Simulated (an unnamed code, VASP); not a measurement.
# Cross-check of AlP between VASP and the unnamed code, part 2 of 3

One calculation is typed for both programs; each brings its own data sets. How far apart do they land? The cell is taken from a series of runs on this material, whose earlier steps may have relaxed, scaled, displaced or heated it; both programs get it as it stands.

VASP 6.6.1 and the unnamed code.

So far: The starting structure; VASP: dielectric response, LDA, pair 1.

### Step 3. The unnamed code: dielectric response, LDA, pair 1

Level of this step: the unnamed code beside VASP: Kohn-Sham DFT, plane waves, LDA (unnamed code).

The unnamed code runs on its default PAW (the set named soft_2) files.

The same cell, functional (in two slightly different forms) and mesh now go to the unnamed code, which takes its cutoff from its data sets.

File input.yaml:

```yaml
crystal:
  lattice:
    - [0.0, 2.7168897319, 2.7168897319]
    - [2.7168897319, 0.0, 2.7168897319]
    - [2.7168897319, 2.7168897319, 0.0]
  atoms:
    - { symbol: Al, position: [0.0, 0.0, 0.0] }
    - { symbol: P, position: [0.75, 0.75, 0.75] }
kpoints:
  mp_grid: { grid: [8, 8, 8] }
hamiltonian:
  xc: lda
scf:
  occupations: { method: fixed }
output:
  eigenvalues: true
dielectric: {}
```

Started as:

```console
$ dft run input.yaml --threads 4 --pin off --max-ram 8192MiB --backend cpu --events-out ev --progress --plain --runs-dir out
```

Numbers of over 12 decimals in the logs are rounded to 6 here.

The log of the run:

```text
Engine: dft, aarch64-unknown-linux-gnu
Pseudopotentials: kind: paw
Pseudopotential: Al, paw, valence charge 3, recommended cutoff 420 eV (normal), Al.paw
Pseudopotential: P, paw, valence charge 5, recommended cutoff 420 eV (normal), P.paw
Functional definition: SPW92
  exchange = slater_x
  correlation = pw_c
Crystal: 2 atoms, lattice volume = 40.109 Å³
Basis set: ecut = 420 eV, 749 PW (Γ), exchange–correlation on 54×54×54 points (8 copies of the dense FFT grid, shifted against one another)
Bands: 8, of which v1, the nominal top of the filled ones, is band 4 counted from 1 (3 counted from 0)
Symmetry: 24 space group operations
k-points: 95 of 512 (irreducible under 4 space group operations, time reversal used)
Non-local potential: Al, projectors of the file, l = 0: 2, l = 1: 2, l = 2: 1
Non-local potential: P, projectors of the file, l = 0: 2, l = 1: 2, l = 2: 2
PAW form: soft (Blöchl's): semilocal exchange-correlation on the pseudo side does not see the compensation charge
PAW frozen core: Al, regenerated for the run's functional, and the local potential with it (the file was generated under x = pbe(κ = 0.804, μ = 0.219515), c = pbe(β = 0.066725))
PAW frozen core: P, regenerated for the run's functional, and the local potential with it (the file was generated under x = pbe(κ = 0.804, μ = 0.219515), c = pbe(β = 0.066725))
PAW one-centre angular grid: Al, 110 points (default); XC on 64 Gauss nodes
PAW one-centre angular grid: P, 110 points (default); XC on 64 Gauss nodes
Initial density: superposition of atomic densities (neutral atoms: chi_scale 0, normalization atom), corrected by the library's trained network
Initial wavefunctions: pseudopotential atomic-orbital guess
Functional: x = slater, c = lda
SCF iter   1: F=—  HF=-1240.043650 eV  |F-HF|=—  |Δ(HF+E_count)|=         —  Δρ=4.28e-3  dr2=7.29e-3  ethr=1.77e-3  ⟨swp⟩=5.4  Hψ=5586  notcnv=0  defer=176
preconditioner: auto → none  [insulator: Δε(μ)=1.383 eV  Ē_g=9.935 eV  n_scr=8 (ndim 8)  ℏωp=16.6 eV  f_vac=0.000  ε∞_Penn≈3.8]
SCF iter   2: F=—  HF=-1240.041557 eV  |F-HF|=—  |Δ(HF+E_count)|=   2.09e-3  Δρ=1.93e-3  dr2=8.98e-4  ethr=9.11e-5  ⟨swp⟩=2.6  Hψ=1915  notcnv=0  defer=180
SCF iter   3: F=—  HF=-1240.041356 eV  |F-HF|=—  |Δ(HF+E_count)|=   2.02e-4  Δρ=4.88e-4  dr2=8.16e-5  ethr=1.12e-5  ⟨swp⟩=2.5  Hψ=1145  notcnv=0  defer=180
SCF iter   4: F=—  HF=-1240.041344 eV  |F-HF|=—  |Δ(HF+E_count)|=   1.22e-5  Δρ=3.20e-5  dr2=3.81e-7  ethr=1.02e-6  ⟨swp⟩=2.1  Hψ=1063  notcnv=0  defer=172
SCF iter   5: F=—  HF=-1240.041344 eV  |F-HF|=—  |Δ(HF+E_count)|=   6.13e-8  Δρ=8.95e-6  dr2=2.48e-8  ethr=4.76e-9  ⟨swp⟩=2.1  Hψ=1155  notcnv=0  defer=140
SCF iter   6: F=—  HF=-1240.041344 eV  |F-HF|=—  |Δ(HF+E_count)|=   1.06e-8  Δρ=5.97e-7  dr2=2.11e-10  ethr=3.10e-10  ⟨swp⟩=2.6  Hψ=1145  notcnv=0  defer=140
SCF iter   7: F=-1240.041344 eV  HF=-1240.041344 eV  |F-HF|=1.82e-12  |Δ(HF+E_count)|=  9.09e-11  Δρ=7.60e-8  dr2=3.19e-12  ethr=1.25e-12  ⟨swp⟩=6.8  Hψ=4648  notcnv=0
SCF 1 converged in 7 iterations: F = -1240.041344 eV  dr2 = 3.19e-12
  greatest PAW one-centre occupation: 0.777 electrons in one spin orbital (limit 2), on the P atom at site 1 (counted from 0), in its partial waves of l = 0
DFPT response loops at Γ: preconditioner auto → none (the input reference at scf.mixing.eps_inf says where Resta's filter doesn't serve); β = 0.50; Broyden in place of MSR1
── the response to a field inside a basis, on 8×8×8 k-points: an SCF that follows is theirs, and a resumed run solves both again ──
Bands: 5, of which v1, the nominal top of the filled ones, is band 4 counted from 1 (3 counted from 0)
k-points: 60 of 512 (irreducible under 6 space group operations, time reversal used)
Initial density: handed on by an earlier stage of this run
Initial wavefunctions: pseudopotential atomic-orbital guess (no wavefunctions were taken with the density)
Eigensolver: Dense (60 Hₖ)
SCF iter   1: F=—  HF=-1240.042407 eV  |F-HF|=—  |Δ(HF+E_count)|=         —  Δρ=9.14e-5  dr2=1.65e-6  ethr=1.00e-1
preconditioner: auto → none  [insulator: Δε(μ)=1.626 eV  Ē_g=7.770 eV  n_scr=8 (ndim 8)  ℏωp=16.6 eV  f_vac=0.000  ε∞_Penn≈5.6]
SCF iter   2: F=—  HF=-1240.042407 eV  |F-HF|=—  |Δ(HF+E_count)|=   4.82e-8  Δρ=4.48e-5  dr2=1.50e-7  ethr=2.06e-8
SCF iter   3: F=-1240.042407 eV  HF=-1240.042407 eV  |F-HF|=2.51e-8  |Δ(HF+E_count)|=   1.03e-7  Δρ=1.91e-5  dr2=2.45e-8  ethr=1.88e-9
SCF 1 converged in 3 iterations: F = -1240.042407 eV  dr2 = 2.45e-8
  greatest PAW one-centre occupation: 0.778 electrons in one spin orbital (limit 2), on the P atom at site 1 (counted from 0), in its partial waves of l = 0
DFPT response loops at Γ: mixed as the last ones told, above
SCF converged after 7 iterations
Free energy (F): -1240.041344 eV
Harris-Foulkes:  -1240.041344 eV  (|F-HF|=1.82e-12)
Internal energy: -1240.041344 eV  (E = F + TS)
E sigma→0 (E₀):  -1240.041344 eV
Fermi energy:    5.005423 eV
--- Per-component energies (eV) ---
  E_band       = 4.083708
  E_kinetic    = 94.526530
  E_local      = -83.058558  (includes V_loc(G=0)·N_el)
  E_nonlocal   = 46.744947
  E_hartree    = 24.522183
  E_xc         = -100.920809
  E_vxc        = -90.674174  (∫ρ·V_xc dr)
  E_paw        = -983.601562  (= ΣΔE_a)
  E_vpaw       = -12.499409  (= ΣTr[D̂ρ^β])
  E_aug_tail   = -0.000001  (compensation charges beyond the density's cutoff)
  E_ewald      = -238.427142
  E_core_change = 0.173068  (= ΣΔE_core)
  E_smearing   = -0.000000  (= −TS)
  E_closure    = -0.000000  (closes the sum)
  Σ components = -1240.041344   (vs F -1240.041344, Δ=0.00e0)
--- Band table (eV; the first three rows and the last of 95) ---
  k-point 0: bands = ["-6.5860", "5.0054", "5.0054", "5.0054", "8.2347", "9.5006", "9.5006", "9.5006"]
  k-point 1: bands = ["-6.4101", "3.7537", "4.8540", "4.8540", "8.6454", "9.7872", "9.7872", "10.0343"]
  k-point 2: bands = ["-5.9137", "1.7706", "4.5550", "4.5550", "8.2438", "10.0884", "10.0884", "11.8742"]
  k-point 94: bands = ["-4.1200", "0.0116", "1.7426", "2.1098", "9.2251", "10.9150", "11.0221", "11.3070"]
--- Dielectric response (ions clamped): 3 representative field directions + reference, inside a basis on a mesh of 512 k-points (Σ response iterations 12) ---
  ε∞ (high-frequency dielectric tensor):
        8.328481    -0.000000    -0.000000
       -0.000000     8.328481     0.000000
       -0.000000     0.000000     8.328481
  Born effective charges Z* (e; rows j = field, columns β = displacement):
    site 0:
         2.21759    0.00000    0.00000
        -0.00000    2.21759    0.00000
         0.00000    0.00000    2.21759
    site 1:
        -2.21759   -0.00000   -0.00000
         0.00000   -2.21759   -0.00000
        -0.00000   -0.00000   -2.21759
  Z* charge neutrality: 2.309e-4 e pre-enforcement
  solved inside a basis spanned on kpoints, on 8×8×8 k-points, its susceptibility summed on 12×12×12: ε∞ is read to err by 2.3e-2, Z* by 7.6e-3 e (field_mesh: kpoints solves on kpoints); Z* is corrected for what the basis lacks
```

Elapsed: 9.6 s, on 4 threads of Arm Neoverse N1, shared host; peak memory 0.36 GiB.

### Step 4. Differences

Known differences besides the potentials themselves: the two LDA forms differ slightly; fixed occupations in the unnamed code, narrow Gaussian smearing in VASP; VASP's response is taken on the typed mesh, the unnamed code refines its own for the field response alone; the cutoff is 420 eV in the unnamed code and 400 eV in VASP; VASP's log shows a relativistic correction to its local exchange, the unnamed code's none. Total energies have different zeros and are not compared.

The two programs side by side:

```
                                     quantity  unnamed  VASP  difference
                                        ε∞ xx    8.33   8.59     -3.07 %
                                        ε∞ yy    8.33   8.59     -3.07 %
                                        ε∞ zz    8.33   8.59     -3.07 %
Born charge of Al1 (mean of the diagonal) (e)    2.22   2.23       -0.01
 Born charge of P2 (mean of the diagonal) (e)   -2.22  -2.23       +0.01
```

### Step 5. VASP: dielectric response, PBEsol

The response to a field tests empty states and converges slowly with the mesh. The cell compared in this pair holds 40.98 Å³, against 40.11 Å³ for the pair before.

File INCAR:

```
SYSTEM = AlP
PREC = Accurate
ENCUT = 400
EDIFF = 1E-08
NELM = 120
ISMEAR = 0
SIGMA = 0.01
LREAL = .FALSE.
ALGO = Normal
GGA = PS
NBANDS = 10
LORBIT = 11
LWAVE = .FALSE.
LCHARG = .FALSE.
ISIF = 2
LEPSILON = .TRUE.
LASPH = .TRUE.
GGA_COMPAT = .FALSE.
EFERMI = MIDGAP
KPAR = 2
```

File POSCAR:

```
AlP
1.0
    0.0000000000      2.7364837130      2.7364837130
    2.7364837130      0.0000000000      2.7364837130
    2.7364837130      2.7364837130      0.0000000000
Al P
1 1
Direct
    0.0000000000      0.0000000000      0.0000000000
    0.7500000000      0.7500000000      0.7500000000
```

File KPOINTS:

```
Automatic mesh
0
Gamma
8 8 8
0 0 0
```

PAW data sets: Al and P (PBE family, release 64).

Started as:

```console
$ mpirun -np 2 vasp_std
```

The log of the run:

```text
[banner, memory and clock lines left out]
running    2 mpi-ranks, on    1 nodes
[...]
|                                                                             |
|               ----> ADVICE to this user running VASP <----                  |
|                                                                             |
|     You enforced a specific xc type in the INCAR file but a different       |
|     [... a line on the potential file left out ...]
|     I HOPE YOU KNOW WHAT YOU ARE DOING!                                     |
|                                                                             |

 LDA part: xc-table for (Slater+PW92), standard interpolation
 POSCAR, INCAR and KPOINTS ok, starting setup
[...]
entering main loop
       N       E                     dE             d eps       ncg     rms          rms(c)
DAV:   1     0.754386464213E+01    0.75439E+01   -0.26163E+03   588   0.476E+02
DAV:   2    -0.107792651170E+02   -0.18323E+02   -0.17519E+02   828   0.834E+01
[...]
RMM:  11    -0.927158573344E+00    0.25972E-06   -0.14239E-07  2896   0.100E-04    0.175E-05
RMM:  12    -0.927159058978E+00   -0.48563E-06   -0.23931E-07  1755   0.297E-05    0.463E-06
 change of polarisation eV/A/(eV/A) component  2 :     0.512     1.713     0.291
 dielectric tensor                  component  2 :     2.263     8.565     1.284
 Linear response to external field, progress :
  Direction:   3
       N       E                     dE             d eps       ncg     rms          rms(c)
RMM:   1    -0.912994278387E+00   -0.91299E+00   -0.38217E+00  4306   0.332E+00
RMM:   2    -0.939665792386E+00   -0.26672E-01   -0.13778E-02  3114   0.655E-01    0.146E+00
RMM:   3    -0.883909541435E+00    0.55756E-01   -0.43678E-02  3062   0.921E-01    0.762E-01
RMM:   4    -0.906681912775E+00   -0.22772E-01   -0.27607E-02  3133   0.768E-01    0.219E-01
[...]
RMM:  10    -0.927158812277E+00   -0.11155E-05    0.77201E-08  3374   0.251E-04    0.162E-04
RMM:  11    -0.927158551439E+00    0.26084E-06    0.69514E-08  2913   0.994E-05    0.176E-05
RMM:  12    -0.927159039291E+00   -0.48785E-06    0.11813E-07  1711   0.289E-05    0.460E-06
 change of polarisation eV/A/(eV/A) component  3 :     0.408     0.433     1.713
 dielectric tensor                  component  3 :     1.801     1.911     8.565
 Born effective charges drift removed
```

Parts of OUTCAR (step 5):

```text
  Total       -0.0202471     -0.0202471     -0.0202471      0.0000000     -0.0000000      0.0000000
  in kB       -0.7915257     -0.7915257     -0.7915257      0.0000000     -0.0000000      0.0000000
  external PRESSURE =      -0.7915257 kB  Pullay stress =       0.0000000 kB

 POSITION                                       TOTAL-FORCE (eV/Angst)
 -----------------------------------------------------------------------------------
      0.00000      0.00000      0.00000         0.000000      0.000000      0.000000
      4.10473      4.10473      4.10473        -0.000000     -0.000000     -0.000000
 -----------------------------------------------------------------------------------
    total drift:                               -0.000000     -0.000000     -0.000000

 MACROSCOPIC STATIC DIELECTRIC TENSOR (including local field effects in DFT)
 ------------------------------------------------------
           8.564645    -0.000000    -0.000000
           0.000000     8.564645    -0.000000
           0.000000     0.000000     8.564645
 ------------------------------------------------------

[... 1 part as in an earlier step ...]

[... 1 further part left out ...]
```

### Step 6. The unnamed code: dielectric response, PBEsol

The same cell, functional and mesh now go to the unnamed code, which takes its cutoff from its data sets.

The cell is taken from a series of runs on this material, whose earlier steps may have relaxed, scaled, displaced or heated it; both programs get it as it stands.

input.yaml, the sections that differ from step 3:

```yaml
crystal:
  lattice:
    - [0.0, 2.736483713, 2.736483713]
    - [2.736483713, 0.0, 2.736483713]
    - [2.736483713, 2.736483713, 0.0]
  atoms:
    - { symbol: Al, position: [0.0, 0.0, 0.0] }
    - { symbol: P, position: [0.75, 0.75, 0.75] }
hamiltonian:
  xc: pbesol
# kpoints, scf, output, dielectric: as in step 3
```

Started as:

```console
$ dft run input.yaml --threads 4 --pin off --max-ram 8192MiB --backend cpu --events-out ev --progress --plain --runs-dir out
```

The log of the run:

```text
[...]
Crystal: 2 atoms, lattice volume = 40.983 Å³
Basis set: ecut = 420 eV, 821 PW (Γ), exchange–correlation on 54×54×54 points (8 copies of the dense FFT grid, shifted against one another)
Bands: 8, of which v1, the nominal top of the filled ones, is band 4 counted from 1 (3 counted from 0)
Symmetry: 24 space group operations
k-points: 95 of 512 (irreducible under 4 space group operations, time reversal used)
[...]
8.306761    -0.000000    -0.000000
       -0.000000     8.306761     0.000000
       -0.000000     0.000000     8.306761
  Born effective charges Z* (e; rows j = field, columns β = displacement):
    site 0:
         2.23505   -0.00000    0.00000
         0.00000    2.23505    0.00000
         0.00000    0.00000    2.23505
    site 1:
        -2.23505    0.00000   -0.00000
        -0.00000   -2.23505   -0.00000
        -0.00000   -0.00000   -2.23505
  Z* charge neutrality: 1.502e-4 e pre-enforcement
[...]
[key lines of the parts left out:]
SCF converged after 6 iterations
Free energy (F): -1265.734452 eV
Fermi energy:    4.923866 eV
```

The job ended after 10 s (4 threads of Arm Neoverse N1, shared host; peak memory 0.37 GiB).

### Step 7. Side by side

What differs besides the data sets and the points named for the pairs above, as far as they apply: the unnamed code makes its cores anew for this functional, VASP keeps those of its PBE data sets. Total energies have different zeros and are not compared.

The two programs side by side:

```
                                     quantity  unnamed  VASP  difference
                                        ε∞ xx    8.31   8.56     -3.01 %
                                        ε∞ yy    8.31   8.56     -3.01 %
                                        ε∞ zz    8.31   8.56     -3.01 %
Born charge of Al1 (mean of the diagonal) (e)    2.24   2.25       -0.02
 Born charge of P2 (mean of the diagonal) (e)   -2.24  -2.25       +0.02
```

[end of part 2 of 3]

[Lines on the potential files, build, host, timing and source positions are cut from VASP's logs without a mark.]

[Logs are printed without paths, hosts, clocks, repeated set-up lines and the standing remarks that a program may print on its own settings, such as how far it seeks lower states.]

[Hosts, paths, dates, database ids (printed as entryN), source tags and the programs' standing remarks are cut or masked in the printed files.]

[VASP runs that did not converge can be left out without a line of their own.]
